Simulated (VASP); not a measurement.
# YIn in VASP: further runs, part 2 of 3

VASP 6.6.1.

## 3. Single point, PBEsol+D4

INCAR

```
PREC = Accurate ; ENCUT = 520
EDIFF = 1E-6 ; ISMEAR = -1
SIGMA = 0.15 ; LREAL = False
LASPH = True ; NELM = 100
ALGO = Normal ; ISIF = 2
LWAVE = False ; LCHARG = True
GGA = PS ; IVDW = 13
LELF = True ; LVHAR = True
NBANDS = 19
```

KPOINTS

```
Automatic mesh
0
Gamma
  6 6 6
```

POSCAR

```
YIn
1.0
    3.8100000000      0.0000000000      0.0000000000
    0.0000000000      3.8100000000      0.0000000000
    0.0000000000      0.0000000000      3.8100000000
Y In
1 1
Direct
    0.5000000000      0.5000000000      0.4947506562
    0.0000000000      0.0000000000      0.0000000000
```

Potentials or basis: VASP PAW PBE potentials, release 64 (Y_sv, In_d).

Started as:

```bash
cat potpaw_PBE.64/Y_sv/POTCAR potpaw_PBE.64/In_d/POTCAR > POTCAR
mpirun -np 1 vasp_std > vasp.out
```

OUTCAR:

```text
PREC = Accurate
   ENCUT = 520
   EDIFF = 1E-6
   ISMEAR = -1
   LREAL = False
   LASPH = True
   NELM = 100
   ISIF = 2
   GGA = PS
   IVDW = 13

 ion  position               nearest neighbor table
   1  0.500  0.500  0.495-   2 3.29   2 3.29   2 3.29   2 3.29   2 3.31   2 3.31   2 3.31   2 3.31

   2  0.000  0.000  0.000-   1 3.29   1 3.29   1 3.29   1 3.29   1 3.31   1 3.31   1 3.31   1 3.31

  LATTYP: Found a simple cubic cell.
 ALAT       =     3.8100000000

  Lattice vectors:

 A1 = (   3.8100000000,   0.0000000000,   0.0000000000)
 A2 = (   0.0000000000,   3.8100000000,   0.0000000000)
 A3 = (   0.0000000000,   0.0000000000,   3.8100000000)

Analysis of symmetry for initial positions (statically):
=====================================================================
 Subroutine PRICEL returns:
 Original cell was already a primitive cell.

 Routine SETGRP: Setting up the symmetry group for a
 simple cubic supercell.

 Subroutine GETGRP returns: Found  8 space group operations
 (whereof  8 operations were pure point group operations)
 out of a pool of 48 trial point group operations.

The static configuration has the point symmetry C_4v.

Analysis of symmetry for dynamics (positions and initial velocities):
=====================================================================
 Subroutine PRICEL returns:
 Original cell was already a primitive cell.

 Routine SETGRP: Setting up the symmetry group for a
 simple cubic supercell.

 Subroutine GETGRP returns: Found  8 space group operations
 (whereof  8 operations were pure point group operations)
 out of a pool of 48 trial point group operations.

The dynamic configuration has the point symmetry C_4v.

 Subroutine INISYM returns: Found  8 space group operations
 (whereof  8 operations are pure point group operations),
 and found     1 'primitive' translations

----------------------------------------------------------------------------------------

                                     Primitive cell

  volume of cell :      55.3063

  direct lattice vectors                    reciprocal lattice vectors
     3.810000000  0.000000000  0.000000000     0.262467192  0.000000000  0.000000000
     0.000000000  3.810000000  0.000000000     0.000000000  0.262467192  0.000000000
     0.000000000  0.000000000  3.810000000     0.000000000  0.000000000  0.262467192

  length of vectors
     3.810000000  3.810000000  3.810000000     0.262467192  0.262467192  0.262467192

  position of ions in fractional coordinates (direct lattice)
     0.500000000  0.500000000  0.494750656
     0.000000000  0.000000000  0.000000000

  ion indices of the primitive-cell ions
   primitive index   ion index
                 1           1
                 2           2

----------------------------------------------------------------------------------------

 KPOINTS: Automatic mesh

Automatic generation of k-mesh.
 Grid dimensions read from file:
 generate k-points for:    6    6    6

 Generating k-lattice:

  Cartesian coordinates                     Fractional coordinates (reciprocal lattice)
     0.043744532  0.000000000  0.000000000     0.166666667  0.000000000  0.000000000
     0.000000000  0.043744532  0.000000000     0.000000000  0.166666667  0.000000000
     0.000000000  0.000000000  0.043744532     0.000000000  0.000000000  0.166666667

  Length of vectors
     0.043744532  0.043744532  0.043744532

  Shift w.r.t. Gamma in fractional coordinates (k-lattice)
     0.000000000  0.000000000  0.000000000

 Subroutine IBZKPT returns following result:
 ===========================================

 Found     40 irreducible k-points:

 Following reciprocal coordinates:
            Coordinates               Weight
  0.000000  0.000000  0.000000      1.000000
  0.166667  0.000000  0.000000      4.000000
  0.000000  0.000000  0.166667      2.000000
  0.333333  0.000000  0.000000      4.000000
  0.000000  0.000000  0.333333      2.000000
  0.500000  0.000000  0.000000      2.000000
[... 16 lines left out ...]
  0.166667  0.166667  0.166667      8.000000
  0.333333  0.166667  0.166667     16.000000
 [... further k-points ...]
   k-points           NKPTS =     40   k-points in BZ     NKDIM =     40   number of bands    NBANDS=     19
   number of dos      NEDOS =    301   number of ions     NIONS =      2
   total plane-waves  NPLWV =  21952
   dimension x,y,z NGX =    28 NGY =   28 NGZ =   28
   dimension x,y,z NGXF=    56 NGYF=   56 NGZF=   56
   ions per type =               1   1
   NGX,Y,Z   is equivalent  to a cutoff of  12.22, 12.22, 12.22 a.u.
   NGXF,Y,Z  is equivalent  to a cutoff of  24.44, 24.44, 24.44 a.u.
 SYSTEM =  unknown system
   PREC   = accura    normal or accurate (medium, high low for compatibility)
   ISTART =      0    job   : 0-new  1-cont  2-samecut
   ICHARG =      2    charge: 1-file 2-atom 10-const
   ISPIN  =      1    spin polarized calculation?
   LNONCOLLINEAR =      F non collinear calculations
   LSORBIT =      F    spin-orbit coupling
   LASPH  =      T    aspherical Exc in radial PAW
   ENCUT  =  520.0 eV  38.22 Ry    6.18 a.u.   7.08  7.08  7.08*2*pi/ulx,y,z
   NELM   =    100;   NELMIN=  2; NELMDL= -5     # of ELM steps
   EDIFF  = 0.1E-05   stopping-criterion for ELM
   LREAL  =      F    real-space projection
   EDIFFG = 0.1E-04   stopping-criterion for IOM
   NSW    =      0    number of steps for IOM
   IBRION =     -1    ionic relax: 0-MD 1-quasi-New 2-CG
   NFREE  =      0    steps in history (QN), initial steepest desc. (CG)
   ISIF   =      2    stress and relaxation
   ISYM   =      2    0-nonsym 1-usesym 2-fastsym
   POTIM  = 0.5000    time-step for ionic-motion
   TEBEG  =    0.0;   TEEND  =   0.0 temperature during run
   PSTRESS=    0.0 pullay stress
   NELECT =      24.0000    total number of electrons
   NUPDOWN=      -1.0000    fix difference up-down
   EMIN   =  10.00;   EMAX   =-10.00  energy-range for DOS
   EFERMI =   0.00;   METHOD = LEGACY
   ISMEAR =    -1;   SIGMA  =   0.15  broadening in eV -4-tet -1-fermi 0-gaus
   EFERMI_NEDOS =   21; number of points for ismear=-14 and -15
   IALGO  =     38    algorithm
   IMIX   =      4    mixing-type and parameters
     AMIX     =   0.40;   BMIX     =  1.00
     AMIX_MAG =   1.60;   BMIX_MAG =  1.00
  volume/ion in A,a.u.               =      27.65       186.61
  Fermi-wavevector in a.u.,A,eV,Ry     =   1.239425  2.342174 20.900922  1.536174
  Thomas-Fermi vector in A             =   2.373909
   LORBIT       =      0    0 simple, 1 ext, 2 COOP (PROOUT), +10 PAW based schemes
   GGA     = PS    functional components
   LHFCALC =     F    Hartree Fock is set to
   AEXX    =    0.0000 exact exchange contribution
   IVDW    =    13    specifies the selected vdW correction
   LEPSILON=     F    determine dielectric tensor
   LRPA    =     F    only Hartree local field effects (RPA)
 non-spin polarized calculation
  energy-cutoff  :      520.00
  volume of cell :       55.31
 maximum number of plane-waves:      1503
   NGX = 15   NGY = 15   NGZ = 15

 number of electron      23.9999989 magnetization

 Free energy of the ion-electron system (eV)
  ---------------------------------------------------
  ext. energy  EPLUGINS =         0.00000000
  ---------------------------------------------------
  free energy    TOTEN  =       -10.88126197 eV

  energy without entropy =      -10.77646488  energy(sigma->0) =      -10.82886343

 E-fermi :   5.5052     XC(G=0): -10.2055

 val. band max:        5.3320171640   @ k =   0.0000   0.0000   0.1667
 cond. band min:       5.5471483385   @ k =   0.3333   0.0000   0.0000
 fundamental gap:      0.2151311745
 Fermi energy:         5.5051674860

 k-point     1 :       0.0000    0.0000    0.0000
  band No.  band energies     occupation
      1     -37.4868      2.00000
      2     -17.4200      2.00000
      3     -17.4200      2.00000
      4     -17.4200      2.00000
      5      -8.7861      2.00000
      6      -8.7861      2.00000
[... 11 lines left out ...]
     18       8.8332      0.00000
     19      11.5772      0.00000
[... 485 lines left out ...]
 k-point    24 :       0.3333    0.1667    0.1667
  band No.  band energies     occupation
      1     -37.4739      2.00000
      2     -17.5489      2.00000
      3     -17.4504      2.00000
      4     -17.4490      2.00000
      5      -8.7478      2.00000
      6      -8.7354      2.00000
[... 11 lines left out ...]
     18      11.7180      0.00000
     19      13.0621      0.00000

 [... further k-points ...]

------------------------ aborting loop because EDIFF is reached ----------------------------------------

  DFT-D4 for vdW energy calculation

  Edisp (eV):   -0.36264

  FORCE on cell =-STRESS in cart. coord.  units (eV):
  Direction    XX          YY          ZZ          XY          YZ          ZX
  --------------------------------------------------------------------------------------
  -------------------------------------------------------------------------------------
  Total      -1.81129    -1.81129    -1.81272     0.00000     0.00000     0.00000
  in kB     -52.47148   -52.47148   -52.51290     0.00000     0.00000     0.00000
  external pressure =      -52.49 kB  Pullay stress =        0.00 kB

 VOLUME and BASIS-vectors are now :
 -----------------------------------------------------------------------------
  energy-cutoff  :      520.00
  volume of cell :       55.31
      direct lattice vectors                 reciprocal lattice vectors
     3.810000000  0.000000000  0.000000000     0.262467192  0.000000000  0.000000000
     0.000000000  3.810000000  0.000000000     0.000000000  0.262467192  0.000000000
     0.000000000  0.000000000  3.810000000     0.000000000  0.000000000  0.262467192

 POSITION                                       TOTAL-FORCE (eV/Angst)
 -----------------------------------------------------------------------------------
      1.90500      1.90500      1.88500         0.000000     -0.000000      0.047192
      0.00000      0.00000      0.00000        -0.000000      0.000000     -0.047192
 -----------------------------------------------------------------------------------
    total drift:                                0.000000     -0.000000     -0.000071

  FREE ENERGIE OF THE ION-ELECTRON SYSTEM (eV)
  ---------------------------------------------------
  free  energy   TOTEN  =       -11.2439039576 eV

  energy  without entropy=      -11.1391068640  energy(sigma->0) =      -11.19150541
```

OSZICAR:

```text
N       E                     dE             d eps       ncg     rms          rms(c)
DAV:   1     0.170041531361E+03    0.17004E+03   -0.11771E+04  1520   0.146E+03
DAV:   2     0.173937495956E+01   -0.16830E+03   -0.16391E+03  1544   0.358E+02
DAV:   3    -0.108923538757E+02   -0.12632E+02   -0.12501E+02  2506   0.898E+01
DAV:   4    -0.114291209477E+02   -0.53677E+00   -0.53098E+00  2167   0.128E+01
DAV:   5    -0.114498525744E+02   -0.20732E-01   -0.20692E-01  2145   0.224E+00    0.235E+01
DAV:   6    -0.109615677024E+02    0.48828E+00   -0.61114E-01  1721   0.566E+00    0.154E+01
DAV:   7    -0.109019461277E+02    0.59622E-01   -0.68023E-01  1959   0.637E+00    0.297E+00
DAV:   8    -0.108831638825E+02    0.18782E-01   -0.16421E-01  1687   0.266E+00    0.508E-01
DAV:   9    -0.108812573088E+02    0.19066E-02   -0.12151E-02  1901   0.672E-01    0.204E-01
DAV:  10    -0.108812592418E+02   -0.19331E-05   -0.43934E-04  1827   0.180E-01    0.172E-01
DAV:  11    -0.108812674882E+02   -0.82463E-05   -0.10368E-04  2053   0.828E-02    0.526E-02
DAV:  12    -0.108812616356E+02    0.58525E-05   -0.16261E-05  1679   0.298E-02    0.111E-02
DAV:  13    -0.108812619735E+02   -0.33791E-06   -0.12227E-06  1338   0.719E-03
   1 F= -.11243904E+02 E0= -.11191505E+02  d E =-.104797E+00
```

stdout:

```text
POSCAR found type information on POSCAR Y In
 POSCAR found :  2 types and       2 ions
 scaLAPACK will be used
 -----------------------------------------------------------------------------
|                                                                             |
|                                                                             |
|     You enforced a specific xc type in the INCAR file but a different       |
|     I HOPE YOU KNOW WHAT YOU ARE DOING!                                     |
|                                                                             |
 -----------------------------------------------------------------------------

 LDA part: xc-table for (Slater+PW92), standard interpolation
 POSCAR, INCAR and KPOINTS ok, starting setup
 FFT: planning ... GRIDC
 FFT: planning ... GRID_SOFT
 FFT: planning ... GRID
 WAVECAR not read
 entering main loop
```

Wall time 26 s (1 thread of AMD EPYC 7R13 (Zen 3), shared host); peak memory 0.17 GiB.

Results:

- Free energy: -11.2439 eV
- Pressure: -5.2 GPa
- Largest force: 0.047 eV/Å
- Band gap on the k mesh: zero (bands 12 and 13 overlap by 2.51 eV)
- Dispersion energy per atom: -0.181 eV

Forces in eV/Å, atoms in the order of the input:
```
Y    0.000  0.000  0.047
In   0.000  0.000 -0.047
```

Levels at points of the mesh, in eV from the Fermi level:
```
           k point  band 8  band 9  band 10  band 11  band 12  band 13  band 14  band 15  band 16  band 17
(0.00, 0.00, 0.00)  -14.22  -14.22    -7.87    -0.27    -0.27     2.86     2.86     2.86     3.33     3.33
(0.50, 0.00, 0.00)  -14.21  -14.17    -5.65    -3.99     0.16     0.65     0.65     3.38     4.36     6.46
(0.00, 0.00, 0.50)  -14.21  -14.17    -5.65    -3.99     0.16     0.65     0.65     3.38     4.36     6.46
(0.50, 0.50, 0.00)  -14.23  -14.11    -5.12    -1.44    -1.44    -0.41     2.09     2.09     4.47     4.48
(0.00, 0.50, 0.50)  -14.23  -14.11    -5.12    -1.44    -1.44    -0.41     2.09     2.09     4.47     4.48
(0.50, 0.50, 0.50)  -14.11  -14.11    -2.65    -2.35    -2.35    -2.35     3.55     3.55     3.55     4.59
```

Caveat: the cell stands under tension; the PAW data sets were made with another functional, which shifts forces and pressure a little; spin-orbit coupling is left out, which moves the levels of the heavy elements.

[end of part 2 of 3]
